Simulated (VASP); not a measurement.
# SrCuO3 in VASP: a series of runs

Runs on SrCuO3. Level: r2SCAN. Tasks: single point.

All numbers are computed with VASP 6.6.1; they aren't measurements. Logs are shortened: lines on timing, memory, paths and dates and some standing lists are left out, and cuts for length are marked.

## Step 1: The cell of the first run

It takes space group Pm-3m (No. 221, cubic). Conventional cell: a = 3.838 Å, b = 3.838 Å, c = 3.838 Å, α = 90.00°, β = 90.00°, γ = 90.00°. Within 3.6 Å of Sr (site symmetry m-3m) lie 12 O at 2.71 Å and 8 Cu at 3.32 Å. Within 2.5 Å of Cu (site symmetry m-3m) lie 6 O at 1.92 Å. O (site symmetry 4/mmm) has 2 Cu at 1.92 Å within 2.5 Å.

## Step 2: Single point, r2SCAN

File POSCAR:

```
SrCuO3
1.0
    3.8384010000      0.0000000000      0.0000000000
    0.0000000000      3.8384010000      0.0000000000
    0.0000000000      0.0000000000      3.8384010000
Sr Cu O
1 1 3
Direct
    0.5000000000      0.5000000000      0.5000000000
    0.0000000000      0.0000000000      0.0000000000
    0.5000000000      0.0000000000      0.0000000000
    0.0000000000      0.5000000000      0.0000000000
    0.0000000000      0.0000000000      0.5000000000
```

File INCAR.step1:

```
PREC     = Accurate       # precision mode
ENCUT    = 520            # plane-wave cutoff, eV
ISMEAR   = -1             # smearing method
SIGMA    = 0.02           # smearing width, eV
LREAL    = False          # projectors in reciprocal space
LASPH    = True           # aspherical terms in the spheres
NELM     = 100            # most SCF steps
NBANDS   = 28             # bands
GGA      = PE             # functional
ALGO     = Normal         # electronic algorithm
EDIFF    = 1E-4           # SCF threshold, eV
LWAVE    = True           # write WAVECAR
LCHARG   = False          # write CHGCAR
```

File INCAR.step2:

```
PREC     = Accurate       # precision mode
ENCUT    = 520            # plane-wave cutoff, eV
EDIFF    = 1E-6           # SCF threshold, eV
ISMEAR   = -1             # smearing method
SIGMA    = 0.02           # smearing width, eV
LREAL    = False          # projectors in reciprocal space
LASPH    = True           # aspherical terms in the spheres
NELM     = 100            # most SCF steps
ALGO     = Normal         # electronic algorithm
ISIF     = 2              # what is computed and relaxed
LWAVE    = False          # write WAVECAR
LCHARG   = True           # write CHGCAR
METAGGA  = R2SCAN         # meta-GGA
LMIXTAU  = True         
LELF     = True           # ELF
LVHAR    = True         
NBANDS   = 28             # bands
ISTART   = 1
```

File KPOINTS:

```
regular mesh
0
Gamma
  4 4 4
```

Potentials or basis: VASP PAW PBE potentials, release 64 (Sr_sv, Cu, O).

Run with:

```sh
$ cat potpaw_PBE.64/Sr_sv/POTCAR potpaw_PBE.64/Cu/POTCAR potpaw_PBE.64/O/POTCAR > POTCAR
$ cp INCAR.step1 INCAR
$ mpirun -np 1 vasp_std > vasp.out
$ cp INCAR.step2 INCAR
$ mpirun -np 1 vasp_std > vasp.out
```

OUTCAR:

```text
PREC = Accurate
   ENCUT = 520
   EDIFF = 1E-6
   ISMEAR = -1
   LREAL = False
   LASPH = True
   NELM = 100
   ISIF = 2
   METAGGA = R2SCAN
   ISTART = 1

 ion  position               nearest neighbor table
   1  0.500  0.500  0.500-   3 2.71   4 2.71   5 2.71   3 2.71   4 2.71   3 2.71   5 2.71   3 2.71
                             4 2.71   5 2.71   4 2.71   5 2.71   2 3.32   2 3.32   2 3.32   2 3.32
   2  0.000  0.000  0.000-   3 1.92   4 1.92   5 1.92   5 1.92   4 1.92   3 1.92   1 3.32   1 3.32
                             1 3.32   1 3.32   1 3.32   1 3.32   1 3.32   1 3.32
   3  0.500  0.000  0.000-   2 1.92   2 1.92   1 2.71   1 2.71   1 2.71   1 2.71
   4  0.000  0.500  0.000-   2 1.92   2 1.92   1 2.71   1 2.71   1 2.71   1 2.71
   5  0.000  0.000  0.500-   2 1.92   2 1.92   1 2.71   1 2.71   1 2.71   1 2.71

  LATTYP: Found a simple cubic cell.
 ALAT       =     3.8384010000

  Lattice vectors:

 A1 = (   3.8384010000,   0.0000000000,   0.0000000000)
 A2 = (   0.0000000000,   3.8384010000,   0.0000000000)
 A3 = (   0.0000000000,   0.0000000000,   3.8384010000)

Analysis of symmetry for initial positions (statically):
=====================================================================
 Subroutine PRICEL returns:
 Original cell was already a primitive cell.

 Routine SETGRP: Setting up the symmetry group for a
 simple cubic supercell.

 Subroutine GETGRP returns: Found 48 space group operations
 (whereof 48 operations were pure point group operations)
 out of a pool of 48 trial point group operations.

The static configuration has the point symmetry O_h .

Analysis of symmetry for dynamics (positions and initial velocities):
=====================================================================
 Subroutine PRICEL returns:
 Original cell was already a primitive cell.

 Routine SETGRP: Setting up the symmetry group for a
 simple cubic supercell.

 Subroutine GETGRP returns: Found 48 space group operations
 (whereof 48 operations were pure point group operations)
 out of a pool of 48 trial point group operations.

The dynamic configuration has the point symmetry O_h .

 Subroutine INISYM returns: Found 48 space group operations
 (whereof 48 operations are pure point group operations),
 and found     1 'primitive' translations

----------------------------------------------------------------------------------------

                                     Primitive cell

  volume of cell :      56.5524

  direct lattice vectors                    reciprocal lattice vectors
     3.838401000  0.000000000  0.000000000     0.260525151  0.000000000  0.000000000
     0.000000000  3.838401000  0.000000000     0.000000000  0.260525151  0.000000000
     0.000000000  0.000000000  3.838401000     0.000000000  0.000000000  0.260525151

  length of vectors
     3.838401000  3.838401000  3.838401000     0.260525151  0.260525151  0.260525151

  position of ions in fractional coordinates (direct lattice)
     0.500000000  0.500000000  0.500000000
     0.000000000  0.000000000  0.000000000
     0.500000000  0.000000000  0.000000000
     0.000000000  0.500000000  0.000000000
     0.000000000  0.000000000  0.500000000

  ion indices of the primitive-cell ions
   primitive index   ion index
                 1           1
                 2           2
                 3           3
                 4           4
                 5           5

----------------------------------------------------------------------------------------

 KPOINTS: regular mesh

Automatic generation of k-mesh.
 Grid dimensions read from file:
 generate k-points for:    4    4    4

 Generating k-lattice:

  Cartesian coordinates                     Fractional coordinates (reciprocal lattice)
     0.065131288  0.000000000  0.000000000     0.250000000  0.000000000  0.000000000
     0.000000000  0.065131288  0.000000000     0.000000000  0.250000000  0.000000000
     0.000000000  0.000000000  0.065131288     0.000000000  0.000000000  0.250000000

  Length of vectors
     0.065131288  0.065131288  0.065131288

  Shift w.r.t. Gamma in fractional coordinates (k-lattice)
     0.000000000  0.000000000  0.000000000

 Subroutine IBZKPT returns following result:
 ===========================================

 Found     10 irreducible k-points:

 Following reciprocal coordinates:
            Coordinates               Weight
  0.000000  0.000000  0.000000      1.000000
  0.250000  0.000000  0.000000      6.000000
  0.500000  0.000000  0.000000      3.000000
  0.250000  0.250000  0.000000     12.000000
  0.500000  0.250000  0.000000     12.000000
  0.500000  0.500000  0.000000      3.000000
  0.250000  0.250000  0.250000      8.000000
  0.500000  0.250000  0.250000     12.000000
  0.500000  0.500000  0.250000      6.000000
  0.500000  0.500000  0.500000      1.000000
   k-points           NKPTS =     10   k-points in BZ     NKDIM =     10   number of bands    NBANDS=     28
   number of dos      NEDOS =    301   number of ions     NIONS =      5
   total plane-waves  NPLWV =  27000
   dimension x,y,z NGX =    30 NGY =   30 NGZ =   30
   dimension x,y,z NGXF=    60 NGYF=   60 NGZF=   60
   ions per type =               1   1   3
   NGX,Y,Z   is equivalent  to a cutoff of  12.99, 12.99, 12.99 a.u.
   NGXF,Y,Z  is equivalent  to a cutoff of  25.99, 25.99, 25.99 a.u.
 SYSTEM =  unknown system
   PREC   = accura    normal or accurate (medium, high low for compatibility)
   ISTART =      1    job   : 0-new  1-cont  2-samecut
   ICHARG =      0    charge: 1-file 2-atom 10-const
   ISPIN  =      1    spin polarized calculation?
   LNONCOLLINEAR =      F non collinear calculations
   LSORBIT =      F    spin-orbit coupling
   LASPH  =      T    aspherical Exc in radial PAW
   ENCUT  =  520.0 eV  38.22 Ry    6.18 a.u.   7.14  7.14  7.14*2*pi/ulx,y,z
   NELM   =    100;   NELMIN=  2; NELMDL=  0     # of ELM steps
   EDIFF  = 0.1E-05   stopping-criterion for ELM
   LREAL  =      F    real-space projection
   EDIFFG = 0.1E-04   stopping-criterion for IOM
   NSW    =      0    number of steps for IOM
   IBRION =     -1    ionic relax: 0-MD 1-quasi-New 2-CG
   NFREE  =      0    steps in history (QN), initial steepest desc. (CG)
   ISIF   =      2    stress and relaxation
   ISYM   =      2    0-nonsym 1-usesym 2-fastsym
   POTIM  = 0.5000    time-step for ionic-motion
   TEBEG  =    0.0;   TEEND  =   0.0 temperature during run
   PSTRESS=    0.0 pullay stress
   NELECT =      39.0000    total number of electrons
   NUPDOWN=      -1.0000    fix difference up-down
   EMIN   =  10.00;   EMAX   =-10.00  energy-range for DOS
   EFERMI =   0.00;   METHOD = LEGACY
   ISMEAR =    -1;   SIGMA  =   0.02  broadening in eV -4-tet -1-fermi 0-gaus
   EFERMI_NEDOS =   21; number of points for ismear=-14 and -15
   IALGO  =     38    algorithm
   IMIX   =      4    mixing-type and parameters
     AMIX     =   0.40;   BMIX     =  1.00
     AMIX_MAG =   1.60;   BMIX_MAG =  1.00
  volume/ion in A,a.u.               =      11.31        76.33
  Fermi-wavevector in a.u.,A,eV,Ry     =   1.446370  2.733243 28.463193  2.091986
  Thomas-Fermi vector in A             =   2.564446
   LORBIT       =      0    0 simple, 1 ext, 2 COOP (PROOUT), +10 PAW based schemes
   METAGGA = R2SCAN    functional components
   LHFCALC =     F    Hartree Fock is set to
   AEXX    =    0.0000 exact exchange contribution
   IVDW    =     0    specifies the selected vdW correction
   LEPSILON=     F    determine dielectric tensor
   LRPA    =     F    only Hartree local field effects (RPA)
 non-spin polarized calculation
  energy-cutoff  :      520.00
  volume of cell :       56.55
 maximum number of plane-waves:      1568
 NGX is ok and might be reduce to    30
   NGX = 15   NGY = 15   NGZ = 15

 number of electron      38.9999996 magnetization

 Free energy of the ion-electron system (eV)
  ---------------------------------------------------
  ext. energy  EPLUGINS =         0.00000000
  ---------------------------------------------------
  free energy    TOTEN  =       -51.66008427 eV

  energy without entropy =      -51.65988086  energy(sigma->0) =      -51.65998256

 E-fermi :   2.7697     XC(G=0): -12.1038

 val. band max:        2.6569290972   @ k =   0.2500   0.0000   0.0000
 cond. band min:       2.8701677655   @ k =   0.5000   0.5000   0.0000
 fundamental gap:      0.2132386682
 Fermi energy:         2.7696540263

 k-point     1 :       0.0000    0.0000    0.0000
  band No.  band energies     occupation
      1     -30.2751      2.00000
      2     -16.1089      2.00000
      3     -14.4663      2.00000
      4     -14.4663      2.00000
      5     -11.6668      2.00000
      6     -11.6668      2.00000
[... 20 lines left out ...]
     27      12.1763      0.00000
     28      13.4402      0.00000

 k-point     2 :       0.2500    0.0000    0.0000
  band No.  band energies     occupation
      1     -30.2597      2.00000
      2     -16.0609      2.00000
      3     -14.6833      2.00000
      4     -14.4458      2.00000
      5     -11.6305      2.00000
      6     -11.6305      2.00000
[... 20 lines left out ...]
     27      12.9834      0.00000
     28      14.5003      0.00000

 k-point     3 :       0.5000    0.0000    0.0000
  band No.  band energies     occupation
      1     -30.2441      2.00000
      2     -16.0393      2.00000
      3     -14.8261      2.00000
      4     -14.4254      2.00000
      5     -11.5936      2.00000
      6     -11.5936      2.00000
[... 20 lines left out ...]
     27      14.2078      0.00000
     28      16.4145      0.00000

 k-point     4 :       0.2500    0.2500    0.0000
  band No.  band energies     occupation
      1     -30.2453      2.00000
      2     -15.9133      2.00000
      3     -14.8093      2.00000
      4     -14.5313      2.00000
      5     -11.5953      2.00000
      6     -11.5254      2.00000
[... 144 lines left out ...]
     27      16.2478      0.00000
     28      16.3121      0.00000

 k-point     9 :       0.5000    0.5000    0.2500
  band No.  band energies     occupation
      1     -30.2064      2.00000
      2     -14.9595      2.00000
      3     -14.9595      2.00000
      4     -14.9476      2.00000
      5     -11.7494      2.00000
      6     -11.6876      2.00000
[... 20 lines left out ...]
     27      16.1856      0.00000
     28      17.9581      0.00000

 k-point    10 :       0.5000    0.5000    0.5000
  band No.  band energies     occupation
      1     -30.1950      2.00000
      2     -14.7950      2.00000
      3     -14.7950      2.00000
      4     -14.7950      2.00000
      5     -11.9596      2.00000
      6     -11.9596      2.00000
[... 20 lines left out ...]
     27      15.5142      0.00000
     28      19.0109      0.00000

------------------------ aborting loop because EDIFF is reached ----------------------------------------

  FORCE on cell =-STRESS in cart. coord.  units (eV):
  Direction    XX          YY          ZZ          XY          YZ          ZX
  --------------------------------------------------------------------------------------
  -------------------------------------------------------------------------------------
  Total       -0.1060576     -0.1060576     -0.1060576      0.0000000      0.0000000     -0.0000000
  in kB       -3.0047019     -3.0047019     -3.0047019      0.0000000      0.0000000     -0.0000000
  external PRESSURE =      -3.0047019 kB  Pullay stress =       0.0000000 kB

 VOLUME and BASIS-vectors are now :
 -----------------------------------------------------------------------------
  energy-cutoff  :      520.00
  volume of cell :       56.55
      direct lattice vectors                 reciprocal lattice vectors
     3.838401000  0.000000000  0.000000000     0.260525151  0.000000000  0.000000000
     0.000000000  3.838401000  0.000000000     0.000000000  0.260525151  0.000000000
     0.000000000  0.000000000  3.838401000     0.000000000  0.000000000  0.260525151

 POSITION                                       TOTAL-FORCE (eV/Angst)
 -----------------------------------------------------------------------------------
      1.91920      1.91920      1.91920         0.000000      0.000000      0.000000
      0.00000      0.00000      0.00000         0.000000      0.000000      0.000000
      1.91920      0.00000      0.00000         0.000000      0.000000      0.000000
      0.00000      1.91920      0.00000         0.000000      0.000000      0.000000
      0.00000      0.00000      1.91920         0.000000      0.000000      0.000000
 -----------------------------------------------------------------------------------
    total drift:                               -0.000000     -0.000000      0.000000

  FREE ENERGIE OF THE ION-ELECTRON SYSTEM (eV)
  ---------------------------------------------------
  free  energy   TOTEN  =       -51.6600842663 eV

  energy  without entropy=      -51.6598808575  energy(sigma->0) =      -51.65998256
```

It used 140 s of CPU time on 1 thread of AMD EPYC 7R13 Processor (Zen 3), with other jobs on the host.

What came out:

```
Free energy : -51.6601 eV
Pressure    : -0.3 GPa
```

Caveat: the k points lie up to 0.41 Å⁻¹ apart; the PAW data sets were made with another functional, which shifts forces and pressure a little; an odd number of electrons without spin polarisation forces a metal; a magnetic or distorted state may lie lower; semilocal functionals often make such compounds metallic where correlation or magnetic order opens a gap, which also shifts bond lengths. With open d or f shells a metallic result of r2SCAN can be an artefact of self-interaction; +U or a hybrid may open a gap.

(Continued in part 2 of 2.)
